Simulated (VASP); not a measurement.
# Cu3Pd (Pm-3m) in VASP: single point with PBEsol

Aim: the single point of Cu3Pd with PBEsol.

Program: VASP 6.6.1. These are calculated values, not measurements. Logs are shortened: lines on timing, memory, paths and dates and some standing lists are left out, and cuts for length are marked.

### 1 The cell of the first run

Symmetry: Pm-3m, No. 221, cubic system. The conventional cell has a = 3.690 Å, b = 3.690 Å, c = 3.690 Å, α = 90.00°, β = 90.00°, γ = 90.00°. Cu (site symmetry 4/mmm) has 8 Cu at 2.61 Å and 4 Pd at 2.61 Å within 3.4 Å. Pd (site symmetry m-3m) has 12 Cu at 2.61 Å within 3.4 Å.

### 2 Single point, PBEsol

INCAR reads:

```
SYSTEM = Cu3Pd
  PREC = Accurate
  ENCUT = 600
  EDIFF = 1E-6
  ISMEAR = 1
  SIGMA = 0.3
  LREAL = .FALSE.
  LASPH = .TRUE.
  NELM = 120
  ALGO = Normal
  ISIF = 2
  LWAVE = .FALSE.
  LCHARG = .FALSE.
  GGA = PS
  NBANDS = 30
  GGA_COMPAT = .FALSE.
```

KPOINTS reads:

```
regular mesh
0
G
  4 4 4
  0 0 0
```

POSCAR reads:

```
Cu3Pd
1.0
    3.6900000000      0.0000000000      0.0000000000
    0.0000000000      3.6900000000      0.0000000000
    0.0000000000      0.0000000000      3.6900000000
Cu Pd
3 1
Direct
    0.0000000000      0.5000000000      0.5000000000
    0.5000000000      0.0000000000      0.5000000000
    0.5000000000      0.5000000000      0.0000000000
    0.0000000000      0.0000000000      0.0000000000
```

Potentials or basis: VASP PAW PBE potentials, release 64 (Cu, Pd).

Command:

```bash
> cat potpaw_PBE.64/Cu/POTCAR potpaw_PBE.64/Pd/POTCAR > POTCAR
> mpirun -np 1 vasp_std > vasp.out
```

OUTCAR:

```text
SYSTEM = Cu3Pd
   PREC = Accurate
   ENCUT = 600
   EDIFF = 1E-6
   ISMEAR = 1
   LREAL = .FALSE.
   LASPH = .TRUE.
   NELM = 120
   ISIF = 2
   GGA = PS

 ion  position               nearest neighbor table
   1  0.000  0.500  0.500-   2 2.61   3 2.61   4 2.61   3 2.61   4 2.61   2 2.61   4 2.61   4 2.61
                             2 2.61   3 2.61   3 2.61   2 2.61
   2  0.500  0.000  0.500-   1 2.61   3 2.61   4 2.61   3 2.61   4 2.61   1 2.61   3 2.61   3 2.61
                             1 2.61   4 2.61   4 2.61   1 2.61
   3  0.500  0.500  0.000-   1 2.61   2 2.61   4 2.61   1 2.61   2 2.61   2 2.61   4 2.61   2 2.61
                             1 2.61   4 2.61   1 2.61   4 2.61
   4  0.000  0.000  0.000-   1 2.61   2 2.61   3 2.61   1 2.61   2 2.61   1 2.61   3 2.61   1 2.61
                             2 2.61   3 2.61   2 2.61   3 2.61

  LATTYP: Found a simple cubic cell.
 ALAT       =     3.6900000000

  Lattice vectors:

 A1 = (   3.6900000000,   0.0000000000,   0.0000000000)
 A2 = (   0.0000000000,   3.6900000000,   0.0000000000)
 A3 = (   0.0000000000,   0.0000000000,   3.6900000000)

Analysis of symmetry for initial positions (statically):
=====================================================================
 Subroutine PRICEL returns:
 Original cell was already a primitive cell.

 Routine SETGRP: Setting up the symmetry group for a
 simple cubic supercell.

 Subroutine GETGRP returns: Found 48 space group operations
 (whereof 48 operations were pure point group operations)
 out of a pool of 48 trial point group operations.

The static configuration has the point symmetry O_h .

Analysis of symmetry for dynamics (positions and initial velocities):
=====================================================================
 Subroutine PRICEL returns:
 Original cell was already a primitive cell.

 Routine SETGRP: Setting up the symmetry group for a
 simple cubic supercell.

 Subroutine GETGRP returns: Found 48 space group operations
 (whereof 48 operations were pure point group operations)
 out of a pool of 48 trial point group operations.

The dynamic configuration has the point symmetry O_h .

 Subroutine INISYM returns: Found 48 space group operations
 (whereof 48 operations are pure point group operations),
 and found     1 'primitive' translations

----------------------------------------------------------------------------------------

                                     Primitive cell

  volume of cell :      50.2434

  direct lattice vectors                    reciprocal lattice vectors
     3.690000000  0.000000000  0.000000000     0.271002710  0.000000000  0.000000000
     0.000000000  3.690000000  0.000000000     0.000000000  0.271002710  0.000000000
     0.000000000  0.000000000  3.690000000     0.000000000  0.000000000  0.271002710

  length of vectors
     3.690000000  3.690000000  3.690000000     0.271002710  0.271002710  0.271002710

  position of ions in fractional coordinates (direct lattice)
     0.000000000  0.500000000  0.500000000
     0.500000000  0.000000000  0.500000000
     0.500000000  0.500000000  0.000000000
     0.000000000  0.000000000  0.000000000

  ion indices of the primitive-cell ions
   primitive index   ion index
                 1           1
                 2           2
                 3           3
                 4           4

----------------------------------------------------------------------------------------

 KPOINTS: regular mesh

Automatic generation of k-mesh.
 Grid dimensions read from file:
 generate k-points for:    4    4    4

 Generating k-lattice:

  Cartesian coordinates                     Fractional coordinates (reciprocal lattice)
     0.067750678  0.000000000  0.000000000     0.250000000  0.000000000  0.000000000
     0.000000000  0.067750678  0.000000000     0.000000000  0.250000000  0.000000000
     0.000000000  0.000000000  0.067750678     0.000000000  0.000000000  0.250000000

  Length of vectors
     0.067750678  0.067750678  0.067750678

  Shift w.r.t. Gamma in fractional coordinates (k-lattice)
     0.000000000  0.000000000  0.000000000

 Subroutine IBZKPT returns following result:
 ===========================================

 Found     10 irreducible k-points:

 Following reciprocal coordinates:
            Coordinates               Weight
  0.000000  0.000000  0.000000      1.000000
  0.250000  0.000000  0.000000      6.000000
  0.500000  0.000000  0.000000      3.000000
  0.250000  0.250000  0.000000     12.000000
  0.500000  0.250000  0.000000     12.000000
  0.500000  0.500000  0.000000      3.000000
  0.250000  0.250000  0.250000      8.000000
  0.500000  0.250000  0.250000     12.000000
  0.500000  0.500000  0.250000      6.000000
  0.500000  0.500000  0.500000      1.000000
   k-points           NKPTS =     10   k-points in BZ     NKDIM =     10   number of bands    NBANDS=     30
   number of dos      NEDOS =    301   number of ions     NIONS =      4
   total plane-waves  NPLWV =  27000
   dimension x,y,z NGX =    30 NGY =   30 NGZ =   30
   dimension x,y,z NGXF=    60 NGYF=   60 NGZF=   60
   ions per type =               3   1
   NGX,Y,Z   is equivalent  to a cutoff of  13.52, 13.52, 13.52 a.u.
   NGXF,Y,Z  is equivalent  to a cutoff of  27.03, 27.03, 27.03 a.u.
 SYSTEM =  Cu3Pd
   PREC   = accura    normal or accurate (medium, high low for compatibility)
   ISTART =      0    job   : 0-new  1-cont  2-samecut
   ICHARG =      2    charge: 1-file 2-atom 10-const
   ISPIN  =      1    spin polarized calculation?
   LNONCOLLINEAR =      F non collinear calculations
   LSORBIT =      F    spin-orbit coupling
   LASPH  =      T    aspherical Exc in radial PAW
   ENCUT  =  600.0 eV  44.10 Ry    6.64 a.u.   7.37  7.37  7.37*2*pi/ulx,y,z
   NELM   =    120;   NELMIN=  2; NELMDL= -5     # of ELM steps
   EDIFF  = 0.1E-05   stopping-criterion for ELM
   LREAL  =      F    real-space projection
   EDIFFG = 0.1E-04   stopping-criterion for IOM
   NSW    =      0    number of steps for IOM
   IBRION =     -1    ionic relax: 0-MD 1-quasi-New 2-CG
   NFREE  =      0    steps in history (QN), initial steepest desc. (CG)
   ISIF   =      2    stress and relaxation
   ISYM   =      2    0-nonsym 1-usesym 2-fastsym
   POTIM  = 0.5000    time-step for ionic-motion
   TEBEG  =    0.0;   TEEND  =   0.0 temperature during run
   PSTRESS=    0.0 pullay stress
   NELECT =      43.0000    total number of electrons
   NUPDOWN=      -1.0000    fix difference up-down
   EMIN   =  10.00;   EMAX   =-10.00  energy-range for DOS
   EFERMI =   0.00;   METHOD = LEGACY
   ISMEAR =     1;   SIGMA  =   0.30  broadening in eV -4-tet -1-fermi 0-gaus
   EFERMI_NEDOS =   21; number of points for ismear=-14 and -15
   IALGO  =     38    algorithm
   IMIX   =      4    mixing-type and parameters
     AMIX     =   0.40;   BMIX     =  1.00
     AMIX_MAG =   1.60;   BMIX_MAG =  1.00
  volume/ion in A,a.u.               =      12.56        84.76
  Fermi-wavevector in a.u.,A,eV,Ry     =   1.554311  2.937222 32.870084  2.415883
  Thomas-Fermi vector in A             =   2.658416
   LORBIT       =      0    0 simple, 1 ext, 2 COOP (PROOUT), +10 PAW based schemes
   GGA     = PS    functional components
   LHFCALC =     F    Hartree Fock is set to
   AEXX    =    0.0000 exact exchange contribution
   IVDW    =     0    specifies the selected vdW correction
   LEPSILON=     F    determine dielectric tensor
   LRPA    =     F    only Hartree local field effects (RPA)
 non-spin polarized calculation
 Methfessel and Paxton  Order N= 1 SIGMA  =   0.30
  energy-cutoff  :      600.00
  volume of cell :       50.24
 maximum number of plane-waves:      1743
 NGX is ok and might be reduce to    30
   NGX = 15   NGY = 15   NGZ = 15

 number of electron      43.0000039 magnetization

 Free energy of the ion-electron system (eV)
  ---------------------------------------------------
  ext. energy  EPLUGINS =         0.00000000
  ---------------------------------------------------
  free energy    TOTEN  =       -19.28607239 eV

  energy without entropy =      -19.27444983  energy(sigma->0) =      -19.28219821

 E-fermi :   7.7985     XC(G=0): -13.0267

 val. band max:        7.7350789013   @ k =   0.5000   0.5000   0.5000
 cond. band min:       7.8662924918   @ k =   0.5000   0.5000   0.2500
 fundamental gap:      0.1312135906
 Fermi energy:         7.7984504187

 k-point     1 :       0.0000    0.0000    0.0000
  band No.  band energies     occupation
      1      -0.7423      2.00000
      2       2.7743      2.00000
      3       2.7743      2.00000
      4       3.4965      2.00000
      5       3.4965      2.00000
      6       3.4965      2.00000
[... 22 lines left out ...]
     29      19.9892      0.00000
     30      19.9892      0.00000

 k-point     2 :       0.2500    0.0000    0.0000
  band No.  band energies     occupation
      1       0.0008      2.00000
      2       2.9574      2.00000
      3       3.1049      2.00000
      4       3.7061      2.00000
      5       3.7550      2.00000
      6       3.7550      2.00000
[... 22 lines left out ...]
     29      18.8641      0.00000
     30      19.8206      0.00000

 k-point     3 :       0.5000    0.0000    0.0000
  band No.  band energies     occupation
      1       1.8921      2.00000
      2       1.8999      2.00000
      3       3.5324      2.00000
      4       4.0711      2.00000
      5       4.2520      2.00000
      6       4.3522      2.00000
[... 22 lines left out ...]
     29      18.1380      0.00000
     30      18.3360      0.00000

 k-point     4 :       0.2500    0.2500    0.0000
  band No.  band energies     occupation
      1       0.6937      2.00000
      2       3.2887      2.00000
      3       3.3716      2.00000
      4       3.8540      2.00000
      5       3.9103      2.00000
      6       3.9997      2.00000
[... 154 lines left out ...]
     29      21.6454      0.00000
     30      22.2734      0.00000

 k-point     9 :       0.5000    0.5000    0.2500
  band No.  band energies     occupation
      1       2.7232      2.00000
      2       3.0014      2.00000
      3       3.0014      2.00000
      4       3.7613      2.00000
      5       4.7483      2.00000
      6       5.0023      2.00000
[... 22 lines left out ...]
     29      23.7405      0.00000
     30      23.8289      0.00000

 k-point    10 :       0.5000    0.5000    0.5000
  band No.  band energies     occupation
      1       2.6273      2.00000
      2       2.6273      2.00000
      3       2.6273      2.00000
      4       3.6082      2.00000
      5       5.0148      2.00000
      6       5.0148      2.00000
[... 22 lines left out ...]
     29      27.4940      0.00000
     30      27.4946      0.00000

------------------------ aborting loop because EDIFF is reached ----------------------------------------

  FORCE on cell =-STRESS in cart. coord.  units (eV):
  Direction    XX          YY          ZZ          XY          YZ          ZX
  --------------------------------------------------------------------------------------
  -------------------------------------------------------------------------------------
  Total       -1.4949170     -1.4949170     -1.4949170      0.0000000     -0.0000000      0.0000000
  in kB      -47.6703756    -47.6703756    -47.6703756      0.0000000     -0.0000000      0.0000000
  external PRESSURE =     -47.6703756 kB  Pullay stress =       0.0000000 kB

 VOLUME and BASIS-vectors are now :
 -----------------------------------------------------------------------------
  energy-cutoff  :      600.00
  volume of cell :       50.24
      direct lattice vectors                 reciprocal lattice vectors
     3.690000000  0.000000000  0.000000000     0.271002710  0.000000000  0.000000000
     0.000000000  3.690000000  0.000000000     0.000000000  0.271002710  0.000000000
     0.000000000  0.000000000  3.690000000     0.000000000  0.000000000  0.271002710

 POSITION                                       TOTAL-FORCE (eV/Angst)
 -----------------------------------------------------------------------------------
      0.00000      1.84500      1.84500         0.000000      0.000000      0.000000
      1.84500      0.00000      1.84500         0.000000      0.000000      0.000000
      1.84500      1.84500      0.00000         0.000000      0.000000      0.000000
      0.00000      0.00000      0.00000         0.000000      0.000000      0.000000
 -----------------------------------------------------------------------------------
    total drift:                                0.000000      0.000000     -0.000000

  FREE ENERGIE OF THE ION-ELECTRON SYSTEM (eV)
  ---------------------------------------------------
  free  energy   TOTEN  =       -19.2860723927 eV

  energy  without entropy=      -19.2744498307  energy(sigma->0) =      -19.28219821
```

Wall time 18 s (1 thread of Intel Xeon Platinum 8488C (Sapphire Rapids), shared host); peak memory 0.17 GiB.

What came out:

```yaml
Free_energy: -19.2861 eV
Pressure: -4.8 GPa
Band_gap_on_the_k_mesh: zero (an odd number of electrons rules out a gap without spin polarisation)
```

Caveat: the k points lie up to 0.43 Å⁻¹ apart, too coarse for converged energies and pressures of a metal; so wide a smearing shifts energies and pressures; the PAW data sets were made with another functional, which shifts forces and pressure a little.
